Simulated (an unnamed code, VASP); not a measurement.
# Cross-check of PbC2 between VASP and the unnamed code, part 2 of 2

Wanted: the spread between two codes on one cell, functional and k mesh. The cell is invented: As first built, before any earlier steps moved the atoms (in the runner's words): it takes the CaC2 structure with some of its atoms replaced by other elements, volume scaled by an estimate. It may not be a known or stable phase. The cell is taken from a series of VASP runs on this material, whose earlier steps may have relaxed, scaled or displaced it; both programs get it as it stands.

VASP 6.6.1 and the unnamed code.

So far: The starting structure; the unnamed code: band structure, HSE06.

**3. VASP: band structure, HSE06**

Level of this step: HSE06; plane waves and PAW (Pb_d, C); invented cell (VASP).

The same cell, functional, mesh and smearing now go to VASP, with its own data sets and cutoff.

Lines of VASP's logs that name or quote its potential files are left out.

The run reads the wave functions of an earlier VASP run, which isn't shown here.

Contents of INCAR:

```
SYSTEM = PbC2
PREC = Accurate
ENCUT = 520
EDIFF = 1E-06
NELM = 100
ISMEAR = 0
SIGMA = 0.02
LREAL = .FALSE.
ALGO = Normal
LHFCALC = .TRUE.
AEXX = 0.25
GGA = PE
HFSCREEN = 0.2
LASPH = .TRUE.
PRECFOCK = Fast
LORBIT = 11
LWAVE = .FALSE.
LCHARG = .FALSE.
KPAR = 4
```

Contents of POSCAR:

```
PbC2
1.0
   -2.0641848795      2.0641848795      3.3773085415
    2.0641848795     -2.0641848795      3.3773085415
    2.0641848795      2.0641848795     -3.3773085415
Pb C
1 2
Direct
    0.0000000000      0.0000000000      0.0000000000
    0.5940435273      0.5940435273      0.0000000000
    0.4059564727      0.4059564727      0.0000000000
```

Contents of KPOINTS:

```
Automatic mesh
0
Gamma
5 5 5
0 0 0
```

Contents of KPOINTS_OPT:

```
Line mode
6
Line-mode
Reciprocal
  0.00000000   0.00000000   0.00000000 GAMMA
  0.00000000   0.00000000   0.50000000 X

  0.00000000   0.00000000   0.50000000 X
 -0.18677800   0.18677800   0.50000000 Y

 -0.18677800   0.18677800   0.50000000 Y
 -0.34338900   0.34338900   0.34338900 S

 -0.34338900   0.34338900   0.34338900 S
  0.00000000   0.00000000   0.00000000 GAMMA

  0.00000000   0.00000000   0.00000000 GAMMA
  0.50000000   0.50000000  -0.50000000 Z

  0.50000000   0.50000000  -0.50000000 Z
  0.34338900   0.65661100  -0.34338900 S1

  0.34338900   0.65661100  -0.34338900 S1
  0.00000000   0.50000000   0.00000000 N

  0.00000000   0.50000000   0.00000000 N
  0.25000000   0.25000000   0.25000000 P

  0.25000000   0.25000000   0.25000000 P
  0.50000000   0.50000000  -0.18677800 Y1

  0.50000000   0.50000000  -0.18677800 Y1
  0.50000000   0.50000000  -0.50000000 Z

  0.00000000   0.00000000   0.50000000 X
  0.25000000   0.25000000   0.25000000 P
```

The projector-augmented-wave data sets are Pb_d and C (PBE family, release 64).

On the command line:

```console
mpirun -np 4 vasp_std
```

Numbers of over 12 decimals in the logs are rounded to 6 here.

The program printed:

```text
[banner, memory and clock lines left out]
running    4 mpi-ranks, on    1 nodes
 distrk:  each k-point on    1 cores,    4 groups
 distr:  one band on    1 cores,    1 groups

 POSCAR found type information on POSCAR PbC
 POSCAR found :  2 types and       3 ions
 LDA part: xc-table for (Slater+PW92), standard interpolation
 found WAVECAR, reading the header
 POSCAR, INCAR and KPOINTS ok, starting setup
 FFT: planning ... GRIDC
 FFT: planning ... GRID_SOFT
 FFT: planning ... GRID
 reading WAVECAR
 the WAVECAR file was read successfully
 initial charge from wavefunction
 entering main loop
       N       E                     dE             d eps       ncg     rms          rms(c)
DAV:   1    -0.214325056072E+02   -0.21433E+02   -0.66593E-01   626   0.950E+00    0.697E-01
DAV:   2    -0.214387284173E+02   -0.62228E-02   -0.40677E-02   736   0.147E+00    0.435E-01
DAV:   3    -0.214380931847E+02    0.63523E-03   -0.23816E-03   821   0.595E-01    0.240E-01
DAV:   4    -0.214377907926E+02    0.30239E-03   -0.27976E-04   817   0.220E-01    0.135E-01
DAV:   5    -0.214377056254E+02    0.85167E-04   -0.95457E-05   715   0.107E-01    0.761E-02
DAV:   6    -0.214376821596E+02    0.23466E-04   -0.22160E-05   709   0.514E-02    0.427E-02
DAV:   7    -0.214376751697E+02    0.69899E-05   -0.50118E-06   701   0.255E-02    0.240E-02
DAV:   8    -0.214376734765E+02    0.16932E-05   -0.16376E-06   438   0.140E-02    0.137E-02
DAV:   9    -0.214376733039E+02    0.17269E-06   -0.68168E-07   340   0.936E-03
   1 F= -.21437673E+02 E0= -.21437673E+02  d E =-.508610E-15
 Start KPOINTS_OPT (optional k-point list driver)
k-point batch [1-18\66]
       N       E                     dE             ncg
DAV:   1     0.678148216021E+03   -0.10294E+05      548
DAV:   2    -0.286228909244E+04   -0.35404E+04      617
DAV:   3    -0.321166065295E+04   -0.34937E+03      652
DAV:   4    -0.322872682713E+04   -0.17066E+02      697
DAV:   5    -0.322918473509E+04   -0.45791E+00      783
DAV:   6    -0.322920496076E+04   -0.20226E-01      811
DAV:   7    -0.322920538180E+04   -0.42104E-03      727
DAV:   8    -0.322920538907E+04   -0.72623E-05      653
DAV:   9    -0.322920538932E+04   -0.25741E-06      543
[...]
k-point batch [55-66\66]
       N       E                     dE             ncg
DAV:   1     0.492616420363E+04   -0.82933E+04      360
DAV:   2     0.259274078099E+04   -0.23334E+04      416
DAV:   3     0.235855947052E+04   -0.23418E+03      395
DAV:   4     0.234594747259E+04   -0.12612E+02      495
DAV:   5     0.234556270473E+04   -0.38477E+00      546
DAV:   6     0.234554870401E+04   -0.14001E-01      557
DAV:   7     0.234554846694E+04   -0.23707E-03      504
DAV:   8     0.234554846294E+04   -0.39995E-05      415
DAV:   9     0.234554846271E+04   -0.22947E-06      390
```

From OUTCAR (step 3):

```text
ion  position               nearest neighbor table
   1  0.000  0.000  0.000-   2 2.74   3 2.74   2 2.99   3 2.99   2 2.99   2 2.99   2 2.99   3 2.99
                             3 2.99   3 2.99
   2  0.594  0.594  0.000-   3 1.27   1 2.74   1 2.99   1 2.99   1 2.99   1 2.99
   3  0.406  0.406  0.000-   2 1.27   1 2.74   1 2.99   1 2.99   1 2.99   1 2.99

  LATTYP: Found a body centered tetragonal cell.
 ALAT       =     4.1283697590
 C/A-ratio  =     1.6361463428

 Subroutine GETGRP returns: Found 16 space group operations
 (whereof 16 operations were pure point group operations)

The static configuration has the point symmetry D_4h.

 Found     18 irreducible k-points:

   k-points           NKPTS =     18   k-points in BZ     NKDIM =    125   number of bands    NBANDS=     15

   dimension x,y,z NGX =    36 NGY =   36 NGZ =   36
   dimension x,y,z NGXF=    72 NGYF=   72 NGZF=   72

   ENCUT  =  520.0 eV  38.22 Ry    6.18 a.u.   8.30  8.30  8.30*2*pi/ulx,y,z

   NELECT =      22.0000    total number of electrons

 k-points in reciprocal lattice and weights: Automatic mesh
   0.00000000  0.00000000  0.00000000       0.008
   0.20000000  0.00000000  0.00000000       0.064
   0.40000000  0.00000000 -0.00000000       0.064
   0.20000000  0.20000000  0.00000000       0.064
   0.40000000  0.20000000 -0.00000000       0.128
  -0.40000000  0.20000000  0.00000000       0.128
  -0.20000000  0.20000000  0.00000000       0.032
   0.40000000  0.40000000 -0.00000000       0.064
  -0.40000000  0.40000000  0.00000000       0.032
[...]
-0.40000000  0.40000000  0.40000000       0.032
  -0.40000000 -0.40000000  0.40000000       0.016

  exchange ACFDT corr.  =         0.00000000  see jH, gK, PRB 81, 115126

 average (electrostatic) potential at core
       1 -87.3839       2 -46.1804       3 -46.1804

 E-fermi :   3.1886

 k-point     1 :       0.0000    0.0000    0.0000
  band No.  band energies     occupation
    ...
      7      -4.8878      2.00000
      8      -1.1370      2.00000
      9       0.6388      2.00000
     10       0.6388      2.00000
     11       3.0009      2.00000
     12       7.9388      0.00000
     13       8.1805      0.00000
     14       8.1805      0.00000
     15       9.7698      0.00000

 k-point     2 :       0.2000    0.0000    0.0000
  band No.  band energies     occupation
    ...
      7      -5.1648      2.00000
      8      -1.0695      2.00000
      9       0.5843      2.00000
     10       0.7330      2.00000
     11       2.5079      2.00000
     12       7.2345      0.00000
     13       7.9594      0.00000
     14       8.0889      0.00000
     15       9.4037      0.00000

 k-point     3 :       0.4000    0.0000   -0.0000
  band No.  band energies     occupation
    ...
      7      -5.6047      2.00000
      8      -0.8769      2.00000
      9      -0.0341      2.00000
     10       0.9133      2.00000
     11       2.4420      2.00000
     12       6.0136      0.00000
     13       7.2207      0.00000
     14       7.4439      0.00000
     15      10.0447      0.00000

  energy-cutoff  :      520.00
  volume of cell :       57.56
      direct lattice vectors                 reciprocal lattice vectors
    -2.064184879  2.064184879  3.377308542     0.000000000  0.242226365  0.148046882
     2.064184879 -2.064184879  3.377308542     0.242226365  0.000000000  0.148046882
     2.064184879  2.064184879 -3.377308542     0.242226365  0.242226365  0.000000000

 POSITION                                       TOTAL-FORCE (eV/Angst)
 -----------------------------------------------------------------------------------
      0.00000      0.00000      0.00000        -0.000000     -0.000000     -0.000000
      0.00000      0.00000      4.01254         0.000000      0.000000     -0.774867
      0.00000      0.00000      2.74208        -0.000000     -0.000000      0.774867
 -----------------------------------------------------------------------------------
    total drift:                                0.000001      0.000000      0.000000

  FREE ENERGIE OF THE ION-ELECTRON SYSTEM (eV)
  ---------------------------------------------------
  free  energy   TOTEN  =       -21.4376733039 eV

  energy  without entropy=      -21.4376733039  energy(sigma->0) =      -21.43767330

 total charge
# of ion       s       p       d       tot
------------------------------------------
    1        1.560   0.379   9.849  11.788
    2        0.949   1.518   0.000   2.467
    3        0.949   1.518   0.000   2.467
--------------------------------------------------
tot          3.459   3.415   9.849  16.723

[... 3 further parts left out ...]
```

**4. Comparison**

Known differences besides the potentials themselves: exact exchange at q = 0 is treated differently, which shows on coarse meshes; VASP keeps PBE cores, the unnamed code makes them for the functional; the cutoff is 420 eV in the unnamed code and 520 eV in VASP; VASP takes a coarser grid for exact exchange (PRECFOCK = Fast). Total energies have different zeros and are not compared.

Compared:

```
                     quantity  unnamed  VASP  difference
gap over the path points (eV)   2.493  2.497      -0.004
```

Forces (eV/Å; atoms numbered as in POSCAR):

| atom | unnamed code x, y, z | VASP x, y, z |
| --- | --- | --- |
| Pb1 | 0.000, 0.000, 0.000 | 0.000, 0.000, 0.000 |
| C2 | 0.000, 0.000, -0.910 | 0.000, 0.000, -0.775 |
| C3 | 0.000, 0.000, 0.910 | 0.000, 0.000, 0.775 |

Levels at points of the path, from each program's valence-band top (eV; 4 filled, then empty):

```csv
k (reciprocal lattice),unnamed code,VASP
0.000 0.000 0.000,-4.40 -2.61 -2.61 -0.26 4.68 4.92,-4.39 -2.62 -2.62 -0.26 4.68 4.92
0.000 0.000 0.500,-5.45 -5.01 -3.72 -0.76 3.02 5.77,-5.44 -5.01 -3.72 -0.75 3.02 5.78
-0.187 0.187 0.500,-6.00 -4.58 -2.29 -0.73 3.59 4.17,-6.00 -4.58 -2.29 -0.73 3.59 4.17
-0.343 0.343 0.343,-6.44 -2.86 -2.08 -1.37 4.19 4.32,-6.43 -2.87 -2.08 -1.37 4.19 4.32
-0.137 0.137 0.137,-4.80 -2.35 -2.34 0.00 3.37 3.87,-4.79 -2.36 -2.35 0.00 3.38 3.87
0.000 0.000 0.000,-4.40 -2.61 -2.61 -0.26 4.68 4.92,-4.39 -2.62 -2.62 -0.26 4.68 4.92
0.500 0.500 -0.500,-7.05 -3.48 -3.48 -1.02 6.18 6.46,-7.04 -3.48 -3.48 -1.01 6.19 6.46
0.343 0.657 -0.343,-6.44 -2.86 -2.08 -1.37 4.19 4.32,-6.43 -2.87 -2.08 -1.37 4.19 4.32
0.000 0.500 0.000,-4.05 -3.49 -2.30 -0.75 2.49 3.80,-4.05 -3.48 -2.31 -0.75 2.50 3.80
0.250 0.250 0.250,-4.43 -4.43 -3.48 -2.92 4.29 4.29,-4.43 -4.43 -3.48 -2.91 4.29 4.29
```

The forces differ by 64 meV/Å r.m.s., which is 17.4 % of the r.m.s. force of 0.37 eV/Å (both taken over all components). Among the levels compared at these points, filled levels agree within 9 meV and empty ones within 5 meV.

**5. Further runs**

Further runs change the set-up of one program: the unnamed code's method, potentials or start, or VASP's data sets, cutoff or form of LDA. The table gives the unnamed code less VASP for each quantity, since a change that brings one quantity closer may part another.

```
                                        run  r.m.s. force difference (meV/Å)  gap over the path points (eV)
                                   as above                               64                        -0.0038
                       cores kept as stored                               72                        -0.0031
norm-conserving potentials (cutoff 1116 eV)                               69                         -0.059
```

Wall times of the further runs, in the table's order: the unnamed code 26 s and the unnamed code 1.7 min, on 4 threads of Intel Xeon Platinum 8488C (Sapphire Rapids), shared host.

**6. Results**

```yaml
r_m_s_force_difference_band_structure_hse06: 17 % of the r.m.s. force
```

**Reading.** The r.m.s. force difference is 17 % of the r.m.s. force (band structure, HSE06), beyond the 3 % picked in this series as the mark of a large difference. Band structure, HSE06, norm-conserving potentials (cutoff 1116 eV): the difference in gap over the path points goes from -0.0038 to -0.059 eV. 1 further run of this series is not shown here. How closely two codes agree says nothing of how well the functional describes the real material.

[Lines on the potential files, build, host, timing and source positions are cut from VASP's logs without a mark.]

[Logs are printed without paths, hosts, clocks, repeated set-up lines and the standing remarks that a program may print on its own settings, such as how far it seeks lower states.]

[Hosts, paths, dates, database ids (printed as entryN), source tags and the programs' standing remarks are cut or masked in the printed files.]
